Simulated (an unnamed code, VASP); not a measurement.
# Cross-check of Al5Ga11As16 (Al0.3Ga0.7As, zinc blende alloy) between VASP and the unnamed code, part 2 of 2

Wanted: the spread between two codes on one cell, functional and k mesh. The cell is invented: As first built, before any earlier steps moved the atoms or strained the cell (in the runner's words): 1x2x2 conventional cells of the GaAs type (32 atoms: 5 Al, 11 Ga, 16 As); Ga/Al share their sites, the best of 600 random draws by like-pair counts in two shells; start lattice by linear mixing of the end members' cells; atoms moved at random by 0.02 A. It may not be a known or stable phase. Of the first pair: The structure shown is the end of the unnamed-code relaxation below.

VASP 6.6.1 and the unnamed code.

So far. Step 3 (VASP: single point, PBE with D3(BJ), relaxed cell): The run ends at a pressure of 0.20 GPa, with forces up to 0.0096 eV/Å.

### 5. The unnamed code: relaxation, LDA

Level of this step: the unnamed code beside VASP: Kohn-Sham DFT, plane waves, LDA (unnamed code).

The two programs are compared at the cell with which this relaxation starts, whose forces are those of its first step. The cell compared in this pair holds 723.68 Å³, against 730.29 Å³ for the pair before.

The structure compared here is the start of the unnamed-code relaxation; VASP solves that cell, so the two are compared at the walk's first step.

input.yaml

```yaml
crystal:
  lattice:
    - [5.65583, 0.0, 0.0]
    - [0.0, 11.31166, 0.0]
    - [0.0, 0.0, 11.31166]
  atoms:
    - { symbol: Al, position: [0.99058, 0.00107, 0.99956] }
    - { symbol: Al, position: [0.99468, 0.25123, 0.74991] }
    - { symbol: Al, position: [0.51043, 0.24607, 0.49858] }
    - { symbol: Al, position: [0.50018, 0.49932, 0.25115] }
    - { symbol: Al, position: [0.00315, 0.50085, 0.50012] }
    - { symbol: Ga, position: [0.99755, 0.25032, 0.25158] }
    - { symbol: Ga, position: [0.50043, 0.99629, 0.25298] }
    - { symbol: Ga, position: [0.49825, 0.25156, 0.99912] }
    - { symbol: Ga, position: [0.00384, 0.99943, 0.50265] }
    - { symbol: Ga, position: [0.50464, 0.99887, 0.74485] }
    - { symbol: Ga, position: [0.00124, 0.49826, 0.00174] }
    - { symbol: Ga, position: [0.00135, 0.74935, 0.24833] }
    - { symbol: Ga, position: [0.49701, 0.7526, 0.00171] }
    - { symbol: Ga, position: [0.99925, 0.75058, 0.75164] }
    - { symbol: Ga, position: [0.49936, 0.49681, 0.75295] }
    - { symbol: Ga, position: [0.49888, 0.74893, 0.50006] }
    - { symbol: As, position: [0.24664, 0.12309, 0.37541] }
    - { symbol: As, position: [0.24752, 0.37577, 0.12573] }
    - { symbol: As, position: [0.75704, 0.12455, 0.12518] }
    - { symbol: As, position: [0.74813, 0.37713, 0.37589] }
    - { symbol: As, position: [0.25141, 0.12837, 0.87554] }
    - { symbol: As, position: [0.25102, 0.37271, 0.62194] }
    - { symbol: As, position: [0.74825, 0.12521, 0.6231] }
    - { symbol: As, position: [0.74668, 0.37637, 0.87403] }
    - { symbol: As, position: [0.248, 0.62443, 0.3731] }
    - { symbol: As, position: [0.25312, 0.87757, 0.12688] }
    - { symbol: As, position: [0.75552, 0.62155, 0.12664] }
    - { symbol: As, position: [0.74962, 0.87748, 0.3739] }
    - { symbol: As, position: [0.25298, 0.62821, 0.87615] }
    - { symbol: As, position: [0.25061, 0.87479, 0.62602] }
    - { symbol: As, position: [0.74951, 0.62303, 0.6262] }
    - { symbol: As, position: [0.7561, 0.87581, 0.87702] }
kpoints:
  mp_grid: { grid: [3, 2, 2], shift: [0.0, 0.5, 0.5] }
hamiltonian:
  xc: lda
scf:
  occupations: { method: fixed }
output:
  forces: true
  stress: true
relax:
  f_tol: 0.02
  max_steps: 45
  cell: { stress_tol: 0.1 }
```

Started as:

```sh
> dft run input.yaml --threads 4 --pin off --max-ram 15360MiB --backend cpu --events-out ev --progress --plain --runs-dir out
```

Numbers of over 12 decimals in the logs are rounded to 6 here.

The program printed:

```text
[...]
Crystal: 32 atoms, lattice volume = 723.684 Å³
Basis set: ecut = 420 eV, 14199 PW (Γ)
Bands: 239, of which v1, the nominal top of the filled ones, is band 199 counted from 1 (198 counted from 0)
Symmetry: 1 space group operations
[...]
k-points: 6 of 12 (time reversal used)
[...]
- { symbol: As, position: [0.251423, 0.375305, 0.625538] }
    - { symbol: As, position: [0.750892, 0.124286, 0.625359] }
    - { symbol: As, position: [0.750106, 0.375201, 0.875662] }
[...]
- { symbol: As, position: [0.249611, 0.624985, 0.875364] }
    - { symbol: As, position: [0.249776, 0.874879, 0.625196] }
    - { symbol: As, position: [0.749587, 0.625177, 0.625559] }
    - { symbol: As, position: [0.750073, 0.874752, 0.875177] }
[key lines of the parts left out:]
SCF converged after 6 iterations
Free energy (F): -119731.591452 eV
Fermi energy:    7.572915 eV
P = ⅓ Tr σ = -0.0044 GPa (-0.044 kbar)
```

Elapsed: 1.9 min, on 4 threads of Arm Neoverse V2, shared host; peak memory 3.1 GiB.

### 6. VASP: single point, LDA, start cell, pair 2

The same cell, functional (in two slightly different forms) and mesh now go to VASP, with its own data sets.

INCAR

```
SYSTEM = Al5Ga11As16
PREC = Accurate
ENCUT = 400
EDIFF = 1E-06
NELM = 120
ISMEAR = 0
SIGMA = 0.01
LREAL = Auto
ALGO = Normal
GGA = PW92
NBANDS = 144
LORBIT = 11
LWAVE = .FALSE.
LCHARG = .FALSE.
ISIF = 2
ISYM = 0
LASPH = .TRUE.
GGA_COMPAT = .FALSE.
EFERMI = MIDGAP
KPAR = 4
```

POSCAR

```
Al5Ga11As16
1.0
    5.6558300000      0.0000000000      0.0000000000
    0.0000000000     11.3116600000      0.0000000000
    0.0000000000      0.0000000000     11.3116600000
Al Ga As
5 11 16
Direct
    0.9905884724      0.0010696927      0.9995615144
    0.9946727536      0.2512274945      0.7499076174
    0.5104290617      0.2460735206      0.4985828782
    0.5001741566      0.4993166343      0.2511479305
    0.0031471950      0.5008460297      0.5001211140
    0.9975547356      0.2503169296      0.2515811119
    0.5004216888      0.9962905533      0.2529779007
    0.4982469417      0.2515634310      0.9991194926
    0.0038367490      0.9994289079      0.5026494785
    0.5046474169      0.9988719604      0.7448508884
    0.0012376610      0.4982557821      0.0017415658
    0.0013437462      0.7493506700      0.2483278316
    0.4970092807      0.7526039503      0.0017062040
    0.9992520992      0.7505794905      0.7516403428
    0.4993608365      0.4968059507      0.7529487272
    0.4988834530      0.7489263291      0.5000592309
    0.2466481489      0.1230942231      0.3754090912
    0.2475145116      0.3757715490      0.1257286729
    0.7570418489      0.1245528950      0.1251805659
    0.7481306899      0.3771329761      0.3758864747
    0.2514043032      0.1283719631      0.8755390456
    0.2510153240      0.3727127583      0.6219423144
    0.7482544560      0.1252070872      0.6231004114
    0.7466808585      0.3763726986      0.8740273311
    0.2479918951      0.6244264768      0.3731017375
    0.2531193476      0.8775723457      0.1268779295
    0.7555212940      0.6215533352      0.1266392377
    0.7496158831      0.8774839413      0.3738973767
    0.2529779007      0.6282101831      0.8761490356
    0.2506086640      0.8747876085      0.6260177551
    0.7495097979      0.6230296880      0.6262034043
    0.7561047627      0.8758130991      0.8770242387
```

KPOINTS

```
Points of the shifted mesh
12
Reciprocal
 0.0000000000  0.2500000000  0.2500000000 1
 0.0000000000  0.2500000000  0.7500000000 1
 0.0000000000  0.7500000000  0.2500000000 1
 0.0000000000  0.7500000000  0.7500000000 1
 0.3333333333  0.2500000000  0.2500000000 1
 0.3333333333  0.2500000000  0.7500000000 1
 0.3333333333  0.7500000000  0.2500000000 1
 0.3333333333  0.7500000000  0.7500000000 1
 0.6666666667  0.2500000000  0.2500000000 1
 0.6666666667  0.2500000000  0.7500000000 1
 0.6666666667  0.7500000000  0.2500000000 1
 0.6666666667  0.7500000000  0.7500000000 1
```

PAW data sets: Al, Ga_d and As (LDA family, release 64).

Started as:

```sh
> mpirun -np 4 vasp_std
```

The program printed:

```text
[banner, memory and clock lines left out]
running    4 mpi-ranks, on    1 nodes
[...]
|                                                                             |
|               ----> ADVICE to this user running VASP <----                  |
|                                                                             |
|     You enforced a specific xc type in the INCAR file but a different       |
|     [... a line on the potential file left out ...]
|     I HOPE YOU KNOW WHAT YOU ARE DOING!                                     |
|                                                                             |

 LDA part: xc-table for (Slater(with rela. corr.)+PW92), standard interpolation
 POSCAR, INCAR and KPOINTS ok, starting setup
[...]
entering main loop
       N       E                     dE             d eps       ncg     rms          rms(c)
DAV:   1     0.229276288607E+04    0.22928E+04   -0.81115E+04  3464   0.175E+03
DAV:   2     0.293539399010E+03   -0.19992E+04   -0.19381E+04  3928   0.501E+02
DAV:   3    -0.112213801634E+03   -0.40575E+03   -0.37384E+03  4032   0.176E+02
DAV:   4    -0.160143329740E+03   -0.47930E+02   -0.47060E+02  4536   0.572E+01
[...]
DAV:  15    -0.158124234604E+03    0.57393E-06   -0.13616E-05  3400   0.544E-02    0.394E-03
DAV:  16    -0.158124235158E+03   -0.55343E-06   -0.10200E-05  3752   0.160E-02    0.173E-03
DAV:  17    -0.158124235321E+03   -0.16307E-06   -0.20910E-06  2472   0.917E-03
   1 F= -.15812424E+03 E0= -.15812424E+03  d E =0.000000E+00
```

OUTCAR, selected parts (step 6):

```text
  Total       -6.3465694     -6.3372117     -6.1824337     -0.5031978      0.3318861      1.2440983
  in kB      -14.0507847    -14.0300676    -13.6874017     -1.1140387      0.7347687      2.7543318
  external PRESSURE =     -13.9227514 kB  Pullay stress =       0.0000000 kB

 POSITION                                       TOTAL-FORCE (eV/Angst)
 -----------------------------------------------------------------------------------
      5.60260      0.01210     11.30670         0.899070      0.126118      0.052175
      5.62570      2.84180      8.48270         0.273053     -0.044564     -0.067259
      2.88690      2.78350      5.63980        -0.615550      0.297496     -0.210610
      2.82890      5.64810      2.84090        -0.067771      0.074489     -0.163714
      0.01780      5.66540      5.65720        -0.032372     -0.021359      0.039394
      5.64200      2.83150      2.84580         0.094637      0.024675     -0.031107
      2.83030     11.26970      2.86160        -0.006597      0.629257     -0.280475
      2.81800      2.84560     11.30170         0.157896     -0.083932      0.298760
      0.02170     11.30520      5.68580        -0.164701     -0.026774     -0.201692
      2.85420     11.29890      8.42550        -0.158863      0.146351      0.630928
      0.00700      5.63610      0.01970         0.044482      0.227906     -0.344266
      0.00760      8.47640      2.80900        -0.028891      0.185319      0.084279
      2.81100      8.51320      0.01930         0.366951     -0.198450      0.131952
      5.65160      8.49030      8.50230         0.005058     -0.137649     -0.110304
[...]
-----------------------------------------------------------------------------------
    total drift:                               -0.025841      0.008001      0.009085

  FREE ENERGIE OF THE ION-ELECTRON SYSTEM (eV)
  ---------------------------------------------------
  free  energy   TOTEN  =      -158.1242353207 eV

  energy  without entropy=     -158.1242353207  energy(sigma->0) =     -158.12423532

[... 1 part as in an earlier step ...]

[... 2 further parts left out ...]
[key lines of the parts left out:]
E-fermi :   4.4537
```

The run ends at a pressure of -1.39 GPa, with forces up to 0.91 eV/Å.

### 7. Comparison

What differs besides the data sets and the points named for the pairs above, as far as they apply: the data sets hold 398 valence electrons in the unnamed code (on its default PAW (the set named soft_2) files) and 238 in VASP; the cutoff is 420 eV in the unnamed code and 400 eV in VASP (PREC = Accurate, projectors in real space); VASP's log shows a relativistic correction to its local exchange, the unnamed code's none. Total energies have different zeros and are not compared.

Forces on 7 of the 32 atoms, those with the largest forces and the largest differences (eV/Å; atoms numbered as in POSCAR):

```csv
atom,"unnamed code x, y, z","VASP x, y, z"
Al1,"0.888, 0.126, 0.052","0.899, 0.126, 0.052"
Al3,"-0.609, 0.295, -0.207","-0.616, 0.297, -0.211"
Ga7,"-0.009, 0.619, -0.275","-0.007, 0.629, -0.280"
Ga10,"-0.157, 0.147, 0.622","-0.159, 0.146, 0.631"
As19,"-0.753, 0.218, 0.239","-0.764, 0.218, 0.241"
As28,"0.307, -0.515, 0.414","0.311, -0.513, 0.417"
As32,"-0.567, -0.142, -0.363","-0.577, -0.144, -0.369"
```

The forces differ by 4.0 meV/Å r.m.s., which is 1.5 % of the r.m.s. force of 0.272 eV/Å (both taken over all components).

### 8. The unnamed code: relaxation, LDA

This run makes the geometry at which the two programs are then compared. The cell compared in this pair holds 707.07 Å³, against 723.68 Å³ for the pair before.

The structure compared here is the end of the unnamed-code relaxation.

This is the run of step 5 again, met here at its other cell.

### 9. VASP: single point, LDA, relaxed cell, pair 3

The same cell, functional (in two slightly different forms) and mesh now go to VASP, with its own data sets.

INCAR: that of step 6 with these lines changed.

```diff
@@ -2,3 +2,3 @@
 PREC = Accurate
-ENCUT = 400
+ENCUT = 500
 EDIFF = 1E-06
```

POSCAR

```
Al5Ga11As16
1.0
    5.6110330000     -0.0007750000      0.0022400000
   -0.0015500000     11.2246270000      0.0020990000
    0.0044800000      0.0020990000     11.2266660000
Al Ga As
5 11 16
Direct
    0.0005100000      0.9999900000      0.0004100000
    0.0013400000      0.2498300000      0.7505500000
    0.5009900000      0.2495100000      0.5002200000
    0.5007900000      0.5000300000      0.2500600000
    0.0010200000      0.5003300000      0.5004800000
    0.9999000000      0.2494000000      0.2498100000
    0.4998800000      0.9996300000      0.2506200000
    0.4999900000      0.2502200000      0.0004600000
    0.0002200000      0.9994900000      0.5000700000
    0.5006600000      0.9991800000      0.7499200000
    0.9998800000      0.5000400000      0.0002700000
    0.0007300000      0.7503200000      0.2502500000
    0.5003100000      0.7496200000      0.0000500000
    0.9995100000      0.7498500000      0.7502400000
    0.5002500000      0.5003900000      0.7510500000
    0.5002500000      0.7503800000      0.5005400000
    0.2495400000      0.1246300000      0.3750400000
    0.2494700000      0.3748800000      0.1249900000
    0.7492100000      0.1250600000      0.1254800000
    0.7515400000      0.3748100000      0.3750800000
    0.2521000000      0.1246900000      0.8752900000
    0.2514200000      0.3753000000      0.6255400000
    0.7508900000      0.1242900000      0.6253600000
    0.7501100000      0.3752000000      0.8756600000
    0.2506500000      0.6256600000      0.3752300000
    0.2511100000      0.8747300000      0.1253900000
    0.7511400000      0.6253800000      0.1249400000
    0.7505000000      0.8749700000      0.3753500000
    0.2496100000      0.6249800000      0.8753600000
    0.2497800000      0.8748800000      0.6252000000
    0.7495900000      0.6251800000      0.6255600000
    0.7500700000      0.8747500000      0.8751800000
```

KPOINTS is that of step 6.

Started as:

```sh
> mpirun -np 4 vasp_std
```

The program printed:

```text
[banner, memory and clock lines left out]
running    4 mpi-ranks, on    1 nodes
[...]
[... a notice as in an earlier step ...]

 LDA part: xc-table for (Slater(with rela. corr.)+PW92), standard interpolation
 POSCAR, INCAR and KPOINTS ok, starting setup
[...]
entering main loop
       N       E                     dE             d eps       ncg     rms          rms(c)
DAV:   1     0.257842590199E+04    0.25784E+04   -0.91780E+04  3560   0.203E+03
DAV:   2     0.441581953426E+03   -0.21368E+04   -0.20636E+04  3624   0.595E+02
DAV:   3    -0.103016952557E+03   -0.54460E+03   -0.50835E+03  4384   0.205E+02
DAV:   4    -0.157787713802E+03   -0.54771E+02   -0.53460E+02  4064   0.628E+01
[...]
DAV:  14    -0.158431057635E+03   -0.83503E-05   -0.14834E-04  5264   0.727E-02    0.399E-03
DAV:  15    -0.158431061191E+03   -0.35559E-05   -0.39549E-05  3464   0.314E-02    0.330E-03
DAV:  16    -0.158431061137E+03    0.54424E-07   -0.46418E-06  2808   0.310E-02
   1 F= -.15843106E+03 E0= -.15843106E+03  d E =0.000000E+00
```

From OUTCAR (step 9):

```text
  Total        1.1750724      1.1882886      1.1569890      0.0663767     -0.0791481     -0.1790365
  in kB        2.6626234      2.6925703      2.6216479      0.1504044     -0.1793435     -0.4056829
  external PRESSURE =       2.6589472 kB  Pullay stress =       0.0000000 kB

 POSITION                                       TOTAL-FORCE (eV/Angst)
 -----------------------------------------------------------------------------------
      0.00131     11.22452      0.00670         0.007885     -0.001908      0.001048
      0.01049      2.80582      8.42670        -0.005374      0.000504     -0.000908
      2.81293      2.80132      5.61745        -0.006964      0.006178     -0.005433
      2.81029      5.61279      2.80951        -0.004699     -0.000601     -0.002532
      0.00719      5.61707      5.61977        -0.005105     -0.002090     -0.003813
      5.61120      2.79917      2.80730         0.007699      0.000965     -0.003136
      2.80442     11.22061      2.81684         0.005464      0.004632     -0.000441
      2.80507      2.80824      0.00681         0.001636      0.001418      0.007120
      0.00193     11.21995      5.61622         0.002925     -0.001820     -0.000047
      2.81103     11.21661      8.42232        -0.001048     -0.002294      0.006423
      5.60959      5.61199      0.00632         0.002847      0.001667     -0.001215
      0.00405      8.42259      2.81105         0.001701      0.001441     -0.001426
      2.80609      8.41382      0.00326         0.004476      0.002960     -0.000950
      5.61048      8.41759      8.42651         0.006145      0.001111      0.005208
[...]
-----------------------------------------------------------------------------------
    total drift:                               -0.024632      0.002682     -0.031827

  FREE ENERGIE OF THE ION-ELECTRON SYSTEM (eV)
  ---------------------------------------------------
  free  energy   TOTEN  =      -158.4310611370 eV

  energy  without entropy=     -158.4310611370  energy(sigma->0) =     -158.43106114

[... 1 part as in an earlier step ...]

[... 2 further parts left out ...]
[key lines of the parts left out:]
E-fermi :   4.7098
```

The run ends at a pressure of 0.27 GPa, with forces up to 0.011 eV/Å.

### 10. Side by side

What differs besides the data sets and the points named for the pairs above, as far as they apply: the data sets hold 398 valence electrons in the unnamed code (on its default PAW (the set named soft_2) files) and 238 in VASP. Total energies have different zeros and are not compared.

Both answers:

```csv
quantity,unnamed code,VASP,difference
pressure (GPa),0.00,0.27,-0.27
gap on the k mesh (eV),1.469,1.483,-0.013
```

The largest component of a force difference here is 6 meV/Å. A gap on the mesh is an upper bound, since the band edges may lie between its points.

### 11. What came out

| Quantity | Value |
| --- | --- |
| difference in gap on the k mesh (single point, PBE with D3(BJ), relaxed cell) | 0.0039 eV |
| r.m.s. force difference (single point, LDA, start cell, pair 2) | 1.5 % of the r.m.s. force |
| difference in gap on the k mesh (single point, LDA, relaxed cell, pair 3) | -0.013 eV |

**Reading.** The r.m.s. force difference is 1.5 % of the r.m.s. force (single point, LDA, start cell, pair 2), within the 3 % picked in this series as the mark of a large difference. The data sets hold unlike numbers of valence electrons (398 in the unnamed code and 238 in VASP), so part of the differences may come from the potentials. 1 further pair of this series is not shown here. How closely two codes agree says nothing of how well the functional describes the real material.

[Lines on the potential files, build, host, timing and source positions are cut from VASP's logs without a mark.]

[Logs are printed without paths, hosts, clocks, repeated set-up lines and the standing remarks that a program may print on its own settings, such as how far it seeks lower states.]

[Hosts, paths, dates, database ids (printed as entryN), source tags and the programs' standing remarks are cut or masked in the printed files.]

[VASP runs that did not converge can be left out without a line of their own.]
